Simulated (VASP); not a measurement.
# Cr3As (Fm-3m) in VASP: further runs

Cr3As is run at these levels: PBEsol; tasks: single point.

All numbers are computed with VASP 6.6.1; they aren't measurements. Logs are shortened: lines on timing, memory, paths and dates and some standing lists are left out, and cuts for length are marked.

### 1 The cell of the first run

It takes space group Fm-3m (No. 225, cubic). The conventional cell has a = 5.657 Å, b = 5.657 Å, c = 5.657 Å, α = 90.00°, β = 90.00°, γ = 90.00°. As (site symmetry m-3m) has 14 Cr at 2.45 to 2.83 Å within 3.2 Å. Cr (site symmetry m-3m) has 8 Cr at 2.45 Å and 6 As at 2.83 Å within 3.2 Å. Cr (site symmetry -43m) has 4 As at 2.45 Å and 10 Cr at 2.45 to 2.83 Å within 3.2 Å.

### 2 Single point, PBEsol, collinear spin, ferromagnetic start (11.31 Å³/atom)

Input file INCAR:

```
SYSTEM = Cr3As
ALGO = Normal ; EDIFF = 1E-6
ENCUT = 500 ; GGA = PS
GGA_COMPAT = .False. ; ISIF = 2
ISMEAR = -1 ; ISPIN = 2
LASPH = .True. ; LCHARG = .False.
LMAXMIX = 4 ; LORBIT = 11
LREAL = .False. ; LWAVE = .False.
MAGMOM = 0 3 3 3 ; NBANDS = 32
NELM = 200 ; PREC = Accurate
SIGMA = 0.05
```

Input file KPOINTS:

```
k-points
0
Gamma
  8 8 8
  0 0 0
```

Input file POSCAR:

```
Cr3As
1.0
    0.0000000000      2.8283393800      2.8283393800
    2.8283393800      0.0000000000      2.8283393800
    2.8283393800      2.8283393800      0.0000000000
As Cr
1 3
Direct
    0.0000000000      0.0000000000      0.0000000000
    0.5000000000      0.5000000000      0.5000000000
    0.7500000000      0.7500000000      0.7500000000
    0.2500000000      0.2500000000      0.2500000000
```

Potentials or basis: VASP PAW PBE potentials, release 64 (As, Cr_pv).

Launch:

```sh
> cat potpaw_PBE.64/As/POTCAR potpaw_PBE.64/Cr_pv/POTCAR > POTCAR
> mpirun -np 1 vasp_std > vasp.out
```

OUTCAR:

```text
SYSTEM = Cr3As
   EDIFF = 1E-6
   ENCUT = 500
   GGA = PS
   ISIF = 2
   ISMEAR = -1
   ISPIN = 2
   LASPH = .True.
   LORBIT = 11
   LREAL = .False.
   NELM = 200
   PREC = Accurate

 ion  position               nearest neighbor table
   1  0.000  0.000  0.000-   3 2.45   4 2.45   3 2.45   3 2.45   3 2.45   4 2.45   4 2.45   4 2.45
                             2 2.83   2 2.83   2 2.83   2 2.83   2 2.83   2 2.83
   2  0.500  0.500  0.500-   3 2.45   4 2.45   4 2.45   4 2.45   4 2.45   3 2.45   3 2.45   3 2.45
                             1 2.83   1 2.83   1 2.83   1 2.83   1 2.83   1 2.83
   3  0.750  0.750  0.750-   1 2.45   2 2.45   2 2.45   2 2.45   2 2.45   1 2.45   1 2.45   1 2.45
                             4 2.83   4 2.83   4 2.83   4 2.83   4 2.83   4 2.83
   4  0.250  0.250  0.250-   1 2.45   2 2.45   1 2.45   1 2.45   1 2.45   2 2.45   2 2.45   2 2.45
                             3 2.83   3 2.83   3 2.83   3 2.83   3 2.83   3 2.83

  LATTYP: Found a face centered cubic cell.
 ALAT       =     5.6566787600

  Lattice vectors:

 A1 = (   0.0000000000,   2.8283393800,   2.8283393800)
 A2 = (   2.8283393800,   0.0000000000,   2.8283393800)
 A3 = (   2.8283393800,   2.8283393800,   0.0000000000)

Analysis of symmetry for initial positions (statically):
=====================================================================
 Subroutine PRICEL returns:
 Original cell was already a primitive cell.

 Routine SETGRP: Setting up the symmetry group for a
 face centered cubic supercell.

 Subroutine GETGRP returns: Found 48 space group operations
 (whereof 48 operations were pure point group operations)
 out of a pool of 48 trial point group operations.

The static configuration has the point symmetry O_h .

Analysis of symmetry for dynamics (positions and initial velocities):
=====================================================================
 Subroutine PRICEL returns:
 Original cell was already a primitive cell.

 Routine SETGRP: Setting up the symmetry group for a
 face centered cubic supercell.

 Subroutine GETGRP returns: Found 48 space group operations
 (whereof 48 operations were pure point group operations)
 out of a pool of 48 trial point group operations.

The dynamic configuration has the point symmetry O_h .

Analysis of structural, dynamic, and magnetic symmetry:
=====================================================================
 Subroutine PRICEL returns:
 Original cell was already a primitive cell.

 Routine SETGRP: Setting up the symmetry group for a
 face centered cubic supercell.

 Subroutine GETGRP returns: Found 48 space group operations
 (whereof 48 operations were pure point group operations)
 out of a pool of 48 trial point group operations.

The overall configuration has the point symmetry O_h .

 Subroutine INISYM returns: Found 48 space group operations
 (whereof 48 operations are pure point group operations),
 and found     1 'primitive' translations

----------------------------------------------------------------------------------------

                                     Primitive cell

  volume of cell :      45.2506

  direct lattice vectors                    reciprocal lattice vectors
     0.000000000  2.828339380  2.828339380    -0.176782180  0.176782180  0.176782180
     2.828339380  0.000000000  2.828339380     0.176782180 -0.176782180  0.176782180
     2.828339380  2.828339380  0.000000000     0.176782180  0.176782180 -0.176782180

  length of vectors
     3.999875910  3.999875910  3.999875910     0.306195717  0.306195717  0.306195717

  position of ions in fractional coordinates (direct lattice)
     0.000000000  0.000000000  0.000000000
     0.500000000  0.500000000  0.500000000
     0.750000000  0.750000000  0.750000000
     0.250000000  0.250000000  0.250000000

  ion indices of the primitive-cell ions
   primitive index   ion index
                 1           1
                 2           2
                 3           3
                 4           4

----------------------------------------------------------------------------------------

 KPOINTS: k-points

Automatic generation of k-mesh.
 Grid dimensions read from file:
 generate k-points for:    8    8    8

 Generating k-lattice:

  Cartesian coordinates                     Fractional coordinates (reciprocal lattice)
    -0.022097772  0.022097772  0.022097772     0.125000000  0.000000000  0.000000000
     0.022097772 -0.022097772  0.022097772     0.000000000  0.125000000  0.000000000
     0.022097772  0.022097772 -0.022097772     0.000000000  0.000000000  0.125000000

  Length of vectors
     0.038274465  0.038274465  0.038274465

  Shift w.r.t. Gamma in fractional coordinates (k-lattice)
     0.000000000  0.000000000  0.000000000

 Subroutine IBZKPT returns following result:
 ===========================================

 Found     29 irreducible k-points:

 Following reciprocal coordinates:
            Coordinates               Weight
  0.000000  0.000000  0.000000      1.000000
  0.125000  0.000000  0.000000      8.000000
  0.250000  0.000000  0.000000      8.000000
  0.375000  0.000000  0.000000      8.000000
  0.500000  0.000000  0.000000      4.000000
  0.125000  0.125000  0.000000      6.000000
[... 16 lines left out ...]
  0.500000  0.250000  0.125000     48.000000
 -0.375000  0.250000  0.125000     24.000000
 [... further k-points ...]
   k-points           NKPTS =     29   k-points in BZ     NKDIM =     29   number of bands    NBANDS=     32
   number of dos      NEDOS =    301   number of ions     NIONS =      4
   total plane-waves  NPLWV =  27000
   dimension x,y,z NGX =    30 NGY =   30 NGZ =   30
   dimension x,y,z NGXF=    60 NGYF=   60 NGZF=   60
   ions per type =               1   3
   NGX,Y,Z   is equivalent  to a cutoff of  12.47, 12.47, 12.47 a.u.
   NGXF,Y,Z  is equivalent  to a cutoff of  24.94, 24.94, 24.94 a.u.
 SYSTEM =  Cr3As
   PREC   = accura    normal or accurate (medium, high low for compatibility)
   ISTART =      0    job   : 0-new  1-cont  2-samecut
   ICHARG =      2    charge: 1-file 2-atom 10-const
   ISPIN  =      2    spin polarized calculation?
   LNONCOLLINEAR =      F non collinear calculations
   LSORBIT =      F    spin-orbit coupling
   LASPH  =      T    aspherical Exc in radial PAW
   ENCUT  =  500.0 eV  36.75 Ry    6.06 a.u.   7.29  7.29  7.29*2*pi/ulx,y,z
   NELM   =    200;   NELMIN=  2; NELMDL= -5     # of ELM steps
   EDIFF  = 0.1E-05   stopping-criterion for ELM
   LREAL  =      F    real-space projection
   EDIFFG = 0.1E-04   stopping-criterion for IOM
   NSW    =      0    number of steps for IOM
   IBRION =     -1    ionic relax: 0-MD 1-quasi-New 2-CG
   NFREE  =      0    steps in history (QN), initial steepest desc. (CG)
   ISIF   =      2    stress and relaxation
   ISYM   =      2    0-nonsym 1-usesym 2-fastsym
   POTIM  = 0.5000    time-step for ionic-motion
   TEBEG  =    0.0;   TEEND  =   0.0 temperature during run
   PSTRESS=    0.0 pullay stress
   NELECT =      41.0000    total number of electrons
   NUPDOWN=      -1.0000    fix difference up-down
   EMIN   =  10.00;   EMAX   =-10.00  energy-range for DOS
   EFERMI =   0.00;   METHOD = LEGACY
   ISMEAR =    -1;   SIGMA  =   0.05  broadening in eV -4-tet -1-fermi 0-gaus
   EFERMI_NEDOS =   21; number of points for ismear=-14 and -15
   IALGO  =     38    algorithm
   IMIX   =      4    mixing-type and parameters
     AMIX     =   0.40;   BMIX     =  1.00
     AMIX_MAG =   1.60;   BMIX_MAG =  1.00
  volume/ion in A,a.u.               =      11.31        76.34
  Fermi-wavevector in a.u.,A,eV,Ry     =   1.584144  2.993598 34.143977  2.509512
  Thomas-Fermi vector in A             =   2.683806
   LORBIT       =     11    0 simple, 1 ext, 2 COOP (PROOUT), +10 PAW based schemes
   GGA     = PS    functional components
   LHFCALC =     F    Hartree Fock is set to
   AEXX    =    0.0000 exact exchange contribution
   IVDW    =     0    specifies the selected vdW correction
   LEPSILON=     F    determine dielectric tensor
   LRPA    =     F    only Hartree local field effects (RPA)
 spin polarized calculation
  energy-cutoff  :      500.00
  volume of cell :       45.25
 maximum number of plane-waves:      1174
 NGX is ok and might be reduce to    30
   NGX = 15   NGY = 15   NGZ = 15

 number of electron      41.0000028 magnetization       0.2509764

 Free energy of the ion-electron system (eV)
  ---------------------------------------------------
  ext. energy  EPLUGINS =         0.00000000
  ---------------------------------------------------
  free energy    TOTEN  =       -35.50970179 eV

  energy without entropy =      -35.46772808  energy(sigma->0) =      -35.48871494

 E-fermi :  11.9212     XC(G=0): -13.7473

 val. band max:       11.9192487915   @ k =  -0.2500   0.3750   0.1250
 cond. band min:      11.9223365315   @ k =  -0.3750   0.3750   0.1250
 fundamental gap:      0.0030877399
 Fermi energy:        11.9212406187

 spin component 1

 k-point     1 :       0.0000    0.0000    0.0000
  band No.  band energies     occupation
      1     -31.1020      1.00000
      2     -31.1020      1.00000
      3     -31.1020      1.00000
      4     -31.0524      1.00000
      5     -31.0524      1.00000
      6     -31.0524      1.00000
[... 24 lines left out ...]
     31      19.0151      0.00000
     32      19.0151      0.00000

 k-point     2 :       0.1250    0.0000    0.0000
  band No.  band energies     occupation
      1     -31.1493      1.00000
      2     -31.1295      1.00000
      3     -31.1295      1.00000
      4     -31.0297      1.00000
      5     -31.0297      1.00000
      6     -30.9928      1.00000
[... 24 lines left out ...]
     31      18.8787      0.00000
     32      18.8787      0.00000
[... 733 lines left out ...]
     31      19.4232      0.00000
     32      19.6097      0.00000

 k-point    24 :      -0.3750    0.2500    0.1250
  band No.  band energies     occupation
      1     -31.2780      1.00000
      2     -31.1972      1.00000
      3     -31.1705      1.00000
      4     -31.0258      1.00000
      5     -30.9289      1.00000
      6     -30.9098      1.00000
[... 24 lines left out ...]
     31      19.4253      0.00000
     32      19.5964      0.00000

 [... further k-points ...]

 spin component 2

 k-point     1 :       0.0000    0.0000    0.0000
  band No.  band energies     occupation
      1     -31.6309      1.00000
      2     -31.6309      1.00000
      3     -31.6309      1.00000
      4     -30.5633      1.00000
      5     -30.5633      1.00000
      6     -30.5633      1.00000
[... 24 lines left out ...]
     31      18.9122      0.00000
     32      18.9122      0.00000

 k-point     2 :       0.1250    0.0000    0.0000
  band No.  band energies     occupation
      1     -31.6353      1.00000
      2     -31.6353      1.00000
      3     -31.6332      1.00000
      4     -30.5547      1.00000
      5     -30.5547      1.00000
      6     -30.5460      1.00000
[... 24 lines left out ...]
     31      18.5298      0.00000
     32      18.8213      0.00000
[... 733 lines left out ...]
     31      18.7727      0.00000
     32      19.7667      0.00000

 k-point    24 :      -0.3750    0.2500    0.1250
  band No.  band energies     occupation
      1     -31.6780      1.00000
      2     -31.6507      1.00000
      3     -31.6419      1.00000
      4     -30.5546      1.00000
      5     -30.4920      1.00000
      6     -30.4651      1.00000
[... 24 lines left out ...]
     31      18.8523      0.00000
     32      20.0295      0.00000

 [... further k-points ...]

------------------------ aborting loop because EDIFF is reached ----------------------------------------

  FORCE on cell =-STRESS in cart. coord.  units (eV):
  Direction    XX          YY          ZZ          XY          YZ          ZX
  --------------------------------------------------------------------------------------
  -------------------------------------------------------------------------------------
  Total        2.3170395      2.3170395      2.3170395     -0.0000000     -0.0000000      0.0000000
  in kB       82.0388312     82.0388312     82.0388312     -0.0000000     -0.0000000      0.0000000
  external PRESSURE =      82.0388312 kB  Pullay stress =       0.0000000 kB

 VOLUME and BASIS-vectors are now :
 -----------------------------------------------------------------------------
  energy-cutoff  :      500.00
  volume of cell :       45.25
      direct lattice vectors                 reciprocal lattice vectors
     0.000000000  2.828339380  2.828339380    -0.176782180  0.176782180  0.176782180
     2.828339380  0.000000000  2.828339380     0.176782180 -0.176782180  0.176782180
     2.828339380  2.828339380  0.000000000     0.176782180  0.176782180 -0.176782180

 POSITION                                       TOTAL-FORCE (eV/Angst)
 -----------------------------------------------------------------------------------
      0.00000      0.00000      0.00000         0.000000     -0.000000      0.000000
      2.82834      2.82834      2.82834         0.000000     -0.000000      0.000000
      4.24251      4.24251      4.24251         0.000000      0.000000      0.000000
      1.41417      1.41417      1.41417        -0.000000     -0.000000     -0.000000
 -----------------------------------------------------------------------------------
    total drift:                                0.000000     -0.000000      0.000000

  FREE ENERGIE OF THE ION-ELECTRON SYSTEM (eV)
  ---------------------------------------------------
  free  energy   TOTEN  =       -35.5097017924 eV

  energy  without entropy=      -35.4677280824  energy(sigma->0) =      -35.48871494

 total charge

# of ion       s       p       d       tot
------------------------------------------
    1        1.157   1.590   0.181   2.928
    2        0.405   6.384   4.330  11.119
    3        0.334   6.386   4.490  11.211
    4        0.334   6.386   4.490  11.211
--------------------------------------------------
tot          2.230  20.747  13.492  36.468

 magnetization (x)

# of ion       s       p       d       tot
------------------------------------------
    1       -0.014  -0.005   0.008  -0.011
    2       -0.010  -0.002  -0.755  -0.767
    3        0.001   0.009   0.499   0.509
    4        0.001   0.009   0.499   0.509
--------------------------------------------------
tot         -0.022   0.012   0.250   0.240
```

Wall time 1.8 min (1 thread of Intel Xeon 8259CL, shared host); peak memory 0.22 GiB.

Results:

* Free energy: -35.5097 eV
* Pressure: 8.2 GPa
* Net moment: 0.25 μB per cell
* Site moments: As -0.01; Cr -0.77, +0.51 (each value once) μB
* Valence electrons inside the program's atomic spheres: As 2.93; Cr 11.12, 11.21 (each value once)

Caveat: the cell stands under pressure; the PAW data sets were made with another functional, which shifts forces and pressure a little.

[end of part 1 of 2]
